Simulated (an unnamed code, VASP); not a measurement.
# Cross-check of AlN between VASP and the unnamed code, part 2 of 2

Wanted: the spread between two codes on one cell, functional and k mesh. The structure shown comes from an earlier run, which isn't shown and may have moved the atoms alone.

VASP 6.6.1 and the unnamed code.

So far: Starting point; the unnamed code: elastic constants, LDA.

### 3. VASP: elastic constants, LDA

Level of this step: LDA; plane waves and PAW (Al, N) (VASP).

The same cell, functional (in two slightly different forms), mesh and smearing now go to VASP, with its own data sets.

Lines of VASP's logs that name or quote its potential files are left out.

The input, INCAR:

```
SYSTEM = AlN
PREC = Accurate
ENCUT = 600
EDIFF = 1E-08
NELM = 120
ISMEAR = 0
SIGMA = 0.02
LREAL = .FALSE.
ALGO = Normal
GGA = CA
NBANDS = 14
LORBIT = 11
LWAVE = .FALSE.
LCHARG = .FALSE.
ISIF = 3
IBRION = 6
NFREE = 2
POTIM = 0.015
NSW = 1
LASPH = .TRUE.
GGA_COMPAT = .FALSE.
EFERMI = MIDGAP
KPAR = 2
```

The input, POSCAR:

```
AlN
1.0
    3.3338880226      0.0000000000      0.0000000000
   -1.6669440113      2.8872317209      0.0000000000
    0.0000000000      0.0000000000      3.9476800824
Al N
2 2
Direct
    0.6666666667      0.3333333333      0.9410000000
    0.3333333333      0.6666666667      0.4410000000
    0.6666666667      0.3333333333      0.4410000000
    0.3333333333      0.6666666667      0.9410000000
```

The input, KPOINTS:

```
Automatic mesh
0
Gamma
2 2 2
0 0 0
```

Potentials, in the order of the species: Al and N (LDA family, release 64).

On the command line:

```bash
$ mpirun -np 2 vasp_std
```

Numbers of over 12 decimals in the logs are rounded to 6 here.

Output:

```text
[banner, memory and clock lines left out]
running    2 mpi-ranks, on    1 nodes
 distrk:  each k-point on    1 cores,    2 groups
 distr:  one band on    1 cores,    1 groups

 POSCAR found type information on POSCAR AlN
 POSCAR found :  2 types and       4 ions
 LDA part: xc-table for (Slater(with rela. corr.)+CA(PZ))
 , standard interpolation
 POSCAR, INCAR and KPOINTS ok, starting setup
 FFT: planning ... GRIDC
 FFT: planning ... GRID_SOFT
 FFT: planning ... GRID
 WAVECAR not read
 entering main loop
       N       E                     dE             d eps       ncg     rms          rms(c)
DAV:   1     0.553738556466E+02    0.55374E+02   -0.83102E+03   112   0.116E+03
DAV:   2    -0.334590724599E+02   -0.88833E+02   -0.81935E+02   146   0.215E+02
DAV:   3    -0.372093517228E+02   -0.37503E+01   -0.37343E+01   160   0.459E+01
DAV:   4    -0.372375960167E+02   -0.28244E-01   -0.28240E-01   118   0.455E+00
DAV:   5    -0.372379432816E+02   -0.34726E-03   -0.34719E-03   154   0.497E-01    0.122E+01
DAV:   6    -0.322184864426E+02    0.50195E+01   -0.14371E+01   112   0.269E+01    0.409E+00
DAV:   7    -0.321198534936E+02    0.98633E-01   -0.50698E-01   142   0.525E+00    0.279E+00
DAV:   8    -0.320547358816E+02    0.65118E-01   -0.84536E-02   124   0.263E+00    0.538E-01
DAV:   9    -0.320529844227E+02    0.17515E-02   -0.61629E-03   124   0.618E-01    0.245E-01
DAV:  10    -0.320530854601E+02   -0.10104E-03   -0.35041E-04   148   0.136E-01    0.118E-01
DAV:  11    -0.320530623317E+02    0.23128E-04   -0.33098E-05   136   0.472E-02    0.207E-02
DAV:  12    -0.320530622987E+02    0.32986E-07   -0.43098E-07   142   0.509E-03    0.659E-03
DAV:  13    -0.320530622291E+02    0.69655E-07   -0.37245E-07   136   0.463E-03    0.115E-03
DAV:  14    -0.320530622288E+02    0.23692E-09   -0.53445E-09   104   0.675E-04
   1 F= -.32053062E+02 E0= -.32053062E+02  d E =0.000000E+00
[... from here on, the cycles between the ionic steps are left out ...]
   2 F= -.32044292E+02 E0= -.32044292E+02  d E =0.000000E+00
   3 F= -.32039669E+02 E0= -.32039669E+02  d E =0.000000E+00
  13 F= -.32047321E+02 E0= -.32047321E+02  d E =0.000000E+00
  14 F= -.32051334E+02 E0= -.32051334E+02  d E =0.000000E+00
  15 F= -.32051334E+02 E0= -.32051334E+02  d E =0.000000E+00
  16 F= -.32051225E+02 E0= -.32051225E+02  d E =0.000000E+00
  17 F= -.32051225E+02 E0= -.32051225E+02  d E =0.000000E+00
  18 F= -.32051222E+02 E0= -.32051222E+02  d E =0.000000E+00
  19 F= -.32051222E+02 E0= -.32051222E+02  d E =0.000000E+00
  20 F= -.32051131E+02 E0= -.32051131E+02  d E =0.000000E+00
 Finite differences progress:
  Degree of freedom:  10/ 10
  Displacement:        1/  2
  Total:              19/ 20
 bond charge predicted
       N       E                     dE             d eps       ncg     rms          rms(c)
DAV:   1    -0.320544041322E+02   -0.32731E-02   -0.35838E+00   112   0.151E+01    0.317E-01
DAV:   2    -0.320522604254E+02    0.21437E-02   -0.24177E-02   142   0.133E+00    0.157E-01
DAV:   3    -0.320511026271E+02    0.11578E-02   -0.30282E-03   136   0.505E-01    0.368E-02
DAV:   4    -0.320511380657E+02   -0.35439E-04   -0.50089E-04   124   0.158E-01    0.235E-02
DAV:   5    -0.320511335793E+02    0.44864E-05   -0.81100E-06   124   0.220E-02    0.652E-03
DAV:   6    -0.320511329784E+02    0.60084E-06   -0.14133E-06   130   0.109E-02    0.120E-03
DAV:   7    -0.320511329830E+02   -0.46183E-08   -0.22332E-07   136   0.378E-03    0.656E-04
DAV:   8    -0.320511329811E+02    0.19883E-08   -0.78804E-09    86   0.775E-04
  21 F= -.32051133E+02 E0= -.32051133E+02  d E =0.000000E+00
 Finite differences progress:
  Degree of freedom:  10/ 10
  Displacement:        2/  2
  Total:              20/ 20
```

From OUTCAR (step 3):

```text
ion  position               nearest neighbor table
   1  0.667  0.333  0.941-   4 1.92   4 1.92   4 1.92   3 1.97   3 1.97   2 2.76   2 2.76   2 2.76
                             2 2.76   2 2.76   2 2.76
   2  0.333  0.667  0.441-   3 1.92   3 1.92   3 1.92   4 1.97   4 1.97   1 2.76   1 2.76   1 2.76
                             1 2.76   1 2.76   1 2.76
   3  0.667  0.333  0.441-   2 1.92   2 1.92   2 1.92   1 1.97   1 1.97
   4  0.333  0.667  0.941-   1 1.92   1 1.92   1 1.92   2 1.97   2 1.97

  LATTYP: Found a hexagonal cell.
 ALAT       =     3.3338880226
 C/A-ratio  =     1.1841069813

 Subroutine GETGRP returns: Found 24 space group operations
 (whereof  6 operations were pure point group operations)

The static configuration has the point symmetry C_3v.
 The point group associated with its full space group is D_6h.

 Found      4 irreducible k-points:

   k-points           NKPTS =      4   k-points in BZ     NKDIM =      4   number of bands    NBANDS=     14

   dimension x,y,z NGX =    28 NGY =   28 NGZ =   32
   dimension x,y,z NGXF=    56 NGYF=   56 NGZF=   64

   ENCUT  =  600.0 eV  44.10 Ry    6.64 a.u.   6.66  6.66  7.88*2*pi/ulx,y,z

   NELECT =      16.0000    total number of electrons

 k-points in reciprocal lattice and weights: Automatic mesh
   0.00000000  0.00000000  0.00000000       0.125
   0.50000000 -0.00000000  0.00000000       0.375
   0.00000000  0.00000000  0.50000000       0.125
   0.50000000 -0.00000000  0.50000000       0.375

 average (electrostatic) potential at core
       1 -69.0789       2 -69.0795       3 -58.6076       4 -58.6079

 E-fermi :   9.8026

 k-point     1 :       0.0000    0.0000    0.0000
  band No.  band energies     occupation
    ...
      4       4.6020      2.00000
      5       4.6020      2.00000
      6       6.6670      2.00000
      7       6.6670      2.00000
      8       7.9155      2.00000
      9      11.6897      0.00000
     10      12.5910      0.00000
     11      16.1502      0.00000
     12      16.1502      0.00000
     13      19.6745      0.00000
    ...

 k-point     2 :       0.5000   -0.0000    0.0000
  band No.  band energies     occupation
    ...
      4       3.2032      2.00000
      5       3.3314      2.00000
      6       4.3181      2.00000
      7       5.0361      2.00000
      8       7.0725      2.00000
      9      11.8788      0.00000
     10      15.6828      0.00000
     11      16.0000      0.00000
     12      17.2678      0.00000
     13      17.7613      0.00000
    ...

 k-point     3 :       0.0000    0.0000    0.5000
  band No.  band energies     occupation
    ...
      4       4.3844      2.00000
      5       5.5665      2.00000
      6       5.5665      2.00000
      7       5.6100      2.00000
      8       5.6100      2.00000
      9      13.9594      0.00000
     10      13.9857      0.00000
     11      16.1858      0.00000
     12      16.1858      0.00000
     13      16.2107      0.00000
    ...

  Total        0.1233938      0.1233938      0.1546620      0.0000000      0.0000000      0.0000000
  in kB        5.2027085      5.2027085      6.5210832      0.0000000      0.0000000      0.0000000
  external PRESSURE =       5.6421668 kB  Pullay stress =       0.0000000 kB

  energy-cutoff  :      600.00
  volume of cell :       38.00
      direct lattice vectors                 reciprocal lattice vectors
     3.333888023  0.000000000  0.000000000     0.299950086  0.173176263  0.000000000
    -1.666944011  2.887231721  0.000000000     0.000000000  0.346352526  0.000000000
     0.000000000  0.000000000  3.947680082     0.000000000  0.000000000  0.253313333

 POSITION                                       TOTAL-FORCE (eV/Angst)
 -----------------------------------------------------------------------------------
      1.66694      0.96241      3.71477        -0.000000      0.000000     -0.095064
     -0.00000      1.92482      1.74093        -0.000000      0.000000     -0.042106
      1.66694      0.96241      1.72593        -0.000000     -0.000000      0.257477
     -0.00000      1.92482      3.71477         0.000000     -0.000000     -0.120307
 -----------------------------------------------------------------------------------
    total drift:                                0.000000     -0.000000     -0.000190

  FREE ENERGIE OF THE ION-ELECTRON SYSTEM (eV)
  ---------------------------------------------------
  free  energy   TOTEN  =       -32.0511329811 eV

  energy  without entropy=      -32.0511329811  energy(sigma->0) =      -32.05113298

  SYMMETRIZED ELASTIC MODULI (kBar)
 Direction    XX          YY          ZZ          XY          YZ          ZX
 --------------------------------------------------------------------------------
 XX        4147.5651    960.4715   1468.1693      0.0000     -0.0000      0.0000
 YY         960.4715   4147.5651   1468.1693      0.0000     -0.0000      0.0000
 ZZ        1468.1693   1468.1693   4811.0111      0.0000     -0.0000      0.0000
 XY           0.0000      0.0000      0.0000   1593.5468     -0.0000     -0.0000
 YZ          -0.0000     -0.0000     -0.0000      0.0000   2152.4185      0.0000
 ZX           0.0000      0.0000      0.0000     -0.0000      0.0000   2152.4185
 --------------------------------------------------------------------------------

 Eigenvectors and eigenvalues of the dynamical matrix
 ----------------------------------------------------

   1 f  =   21.164270 THz   132.979031 2PiTHz  705.964063 cm-1    87.528349 meV
             X         Y         Z           dx          dy          dz
      1.666944  0.962411  3.714767     0.000000    0.000000    0.131329
     -0.000000  1.924821  1.740927    -0.000000    0.000000   -0.131329
      1.666944  0.962411  1.740927     0.000000    0.000000   -0.694804
     -0.000000  1.924821  3.714767    -0.000000   -0.000000    0.694804

   2 f  =   19.843385 THz   124.679664 2PiTHz  661.904070 cm-1    82.065609 meV
             X         Y         Z           dx          dy          dz
      1.666944  0.962411  3.714767     0.305416   -0.000003    0.000000
     -0.000000  1.924821  1.740927    -0.305416    0.000003    0.000000
      1.666944  0.962411  1.740927     0.637747   -0.000007   -0.000000
     -0.000000  1.924821  3.714767    -0.637747    0.000007   -0.000000

   3 f  =   19.843385 THz   124.679664 2PiTHz  661.904070 cm-1    82.065609 meV
             X         Y         Z           dx          dy          dz
      1.666944  0.962411  3.714767     0.000003    0.305416   -0.000000
     -0.000000  1.924821  1.740927    -0.000003   -0.305416    0.000000
      1.666944  0.962411  1.740927     0.000007    0.637747   -0.000000
     -0.000000  1.924821  3.714767    -0.000007   -0.637747   -0.000000

   4 f  =   18.754028 THz   117.835036 2PiTHz  625.567053 cm-1    77.560395 meV
             X         Y         Z           dx          dy          dz
      1.666944  0.962411  3.714767    -0.413302   -0.000005    0.000000
     -0.000000  1.924821  1.740927    -0.413302   -0.000005   -0.000000
      1.666944  0.962411  1.740927     0.573743    0.000007    0.000000
     -0.000000  1.924821  3.714767     0.573743    0.000007    0.000000

   5 f  =   18.754028 THz   117.835036 2PiTHz  625.567053 cm-1    77.560395 meV
             X         Y         Z           dx          dy          dz
      1.666944  0.962411  3.714767    -0.000005    0.413302   -0.000000
     -0.000000  1.924821  1.740927    -0.000005    0.413302    0.000000
      1.666944  0.962411  1.740927     0.000007   -0.573743    0.000000
     -0.000000  1.924821  3.714767     0.000007   -0.573743   -0.000000

   6 f  =   15.575674 THz    97.864848 2PiTHz  519.548570 cm-1    64.415784 meV
             X         Y         Z           dx          dy          dz
      1.666944  0.962411  3.714767    -0.000000    0.000000    0.413316
     -0.000000  1.924821  1.740927    -0.000000   -0.000000    0.413316
      1.666944  0.962411  1.740927     0.000000    0.000000   -0.573733
     -0.000000  1.924821  3.714767     0.000000   -0.000000   -0.573733

   7 f  =   14.309081 THz    89.906609 2PiTHz  477.299574 cm-1    59.177578 meV
             X         Y         Z           dx          dy          dz
      1.666944  0.962411  3.714767    -0.000000   -0.000000   -0.694804
     -0.000000  1.924821  1.740927    -0.000000   -0.000000    0.694804
      1.666944  0.962411  1.740927     0.000000    0.000000   -0.131329
     -0.000000  1.924821  3.714767     0.000000    0.000000    0.131329

   8 f  =   10.202706 THz    64.105491 2PiTHz  340.325631 cm-1    42.194982 meV
             X         Y         Z           dx          dy          dz
      1.666944  0.962411  3.714767    -0.637747    0.000002    0.000000
     -0.000000  1.924821  1.740927     0.637747   -0.000002    0.000000
      1.666944  0.962411  1.740927     0.305416   -0.000001    0.000000
     -0.000000  1.924821  3.714767    -0.305416    0.000001    0.000000

   9 f  =   10.202706 THz    64.105491 2PiTHz  340.325631 cm-1    42.194982 meV
             X         Y         Z           dx          dy          dz
      1.666944  0.962411  3.714767    -0.000002   -0.637747   -0.000000
     -0.000000  1.924821  1.740927     0.000002    0.637747    0.000000
      1.666944  0.962411  1.740927     0.000001    0.305416   -0.000000
     -0.000000  1.924821  3.714767    -0.000001   -0.305416   -0.000000

  10 f/i=    0.000001 THz     0.000004 2PiTHz    0.000021 cm-1     0.000003 meV
             X         Y         Z           dx          dy          dz
      1.666944  0.962411  3.714767     0.493725   -0.292261   -0.000000
     -0.000000  1.924821  1.740927     0.493725   -0.292261   -0.000000
      1.666944  0.962411  1.740927     0.355661   -0.210534   -0.000000
     -0.000000  1.924821  3.714767     0.355661   -0.210534   -0.000000

  11 f/i=    0.000001 THz     0.000005 2PiTHz    0.000025 cm-1     0.000003 meV
             X         Y         Z           dx          dy          dz
      1.666944  0.962411  3.714767    -0.292261   -0.493725   -0.000000
     -0.000000  1.924821  1.740927    -0.292261   -0.493725   -0.000000
      1.666944  0.962411  1.740927    -0.210534   -0.355661   -0.000000
     -0.000000  1.924821  3.714767    -0.210534   -0.355661   -0.000000

  12 f/i=    0.000361 THz     0.002271 2PiTHz    0.012057 cm-1     0.001495 meV
             X         Y         Z           dx          dy          dz
      1.666944  0.962411  3.714767     0.000000   -0.000000    0.573733
     -0.000000  1.924821  1.740927     0.000000   -0.000000    0.573733
      1.666944  0.962411  1.740927     0.000000   -0.000000    0.413316
     -0.000000  1.924821  3.714767     0.000000   -0.000000    0.413316

 ELASTIC MODULI CONTR FROM IONIC RELAXATION (kBar)
 Direction    XX          YY          ZZ          XY          YZ          ZX
 --------------------------------------------------------------------------------
 XX        -582.5607    582.5607      0.0000      0.0000     -0.0000     -0.0000
 YY         582.5607   -582.5607     -0.0000     -0.0000      0.0000      0.0000
 ZZ           0.0000     -0.0000     -0.0000      0.0000      0.0000      0.0000
 XY           0.0000     -0.0000      0.0000   -582.5607     -0.0000     -0.0000
 YZ          -0.0000      0.0000      0.0000     -0.0000     -0.0000     -0.0000
 ZX          -0.0000      0.0000      0.0000     -0.0000     -0.0000     -0.0000
 --------------------------------------------------------------------------------

 TOTAL ELASTIC MODULI (kBar)
 Direction    XX          YY          ZZ          XY          YZ          ZX
 --------------------------------------------------------------------------------
 XX        3565.0044   1543.0322   1468.1693      0.0000     -0.0000      0.0000
 YY        1543.0322   3565.0044   1468.1693     -0.0000     -0.0000      0.0000
 ZZ        1468.1693   1468.1693   4811.0111      0.0000     -0.0000      0.0000
 XY           0.0000     -0.0000      0.0000   1010.9861     -0.0000     -0.0000
 YZ          -0.0000     -0.0000     -0.0000     -0.0000   2152.4185     -0.0000
 ZX           0.0000      0.0000      0.0000     -0.0000     -0.0000   2152.4185
 --------------------------------------------------------------------------------

 total charge
# of ion       s       p       d       tot
------------------------------------------
    1        0.323   0.455   0.000   0.778
    2        0.323   0.455   0.000   0.778
    3        1.206   2.649   0.000   3.855
    4        1.206   2.649   0.000   3.855
--------------------------------------------------
tot          3.059   6.208   0.000   9.267

[... 1 further part left out ...]
```

CONTCAR:

```
AlN
   1.00000000000000
     3.3338880226000001    0.0000000000000000    0.0000000000000000
    -1.6669440113000000    2.8872317209000000    0.0000000000000000
     0.0000000000000000    0.0000000000000000    3.9476800823999998
  Al              N
     2     2
Direct
     0.6666666667000030    0.3333333332999970    0.9410000000000025
     0.3333333332999970    0.6666666667000030    0.4410000000000025
     0.6666666667000031    0.3333333332999971    0.4372003000023065
     0.3333333332999970    0.6666666667000030    0.9410000000000025
```

The last energy, forces, stress and levels in OUTCAR belong to the last displaced cell, not to the cell of POSCAR.

Levels, forces or a CONTCAR printed for this step are those of its last displaced cell, not of the structure at rest.

### 4. Side by side

Known differences besides the potentials themselves: the two LDA forms differ slightly; the cutoff is 420 eV in the unnamed code and 600 eV in VASP; VASP's log shows a relativistic correction to its local exchange, the unnamed code's none; VASP takes each elastic constant from one size of strain, the unnamed code from those that its log lists. Total energies have different zeros and are not compared.

Both answers:

| quantity | unnamed code | VASP | difference |
| --- | --- | --- | --- |
| C11 (GPa) | 356.6 | 356.5 | +0.03 % |
| C22 (GPa) | 356.6 | 356.5 | +0.03 % |
| C33 (GPa) | 471.1 | 481.1 | -2.09 % |
| C12 (GPa) | 152.1 | 154.3 | -1.40 % |
| C13 (GPa) | 150.6 | 146.8 | +2.54 % |
| C23 (GPa) | 150.6 | 146.8 | +2.54 % |
| C44 (GPa) | 217.8 | 215.2 | +1.18 % |
| C55 (GPa) | 217.8 | 215.2 | +1.18 % |
| C66 (GPa) | 102.2 | 101.1 | +1.12 % |

### 5. Summary of results

| Item | Value |
| --- | --- |
| difference in C13 (elastic constants, LDA) | 2.5 % |

The difference in C13 is 2.5 % (elastic constants, LDA), within the 5 % picked in this series as the mark of a large difference. Such differences can come from data sets, numerical settings and the points named under the comparisons, not from the functional's error against experiment.

[Lines on the potential files, build, host, timing and source positions are cut from VASP's logs without a mark.]

[Logs are printed without paths, hosts, clocks, repeated set-up lines and the standing remarks that a program may print on its own settings, such as how far it seeks lower states.]

[Hosts, paths, dates, database ids (printed as entryN), source tags and the programs' standing remarks are cut or masked in the printed files.]

[VASP runs that did not converge can be left out without a line of their own.]
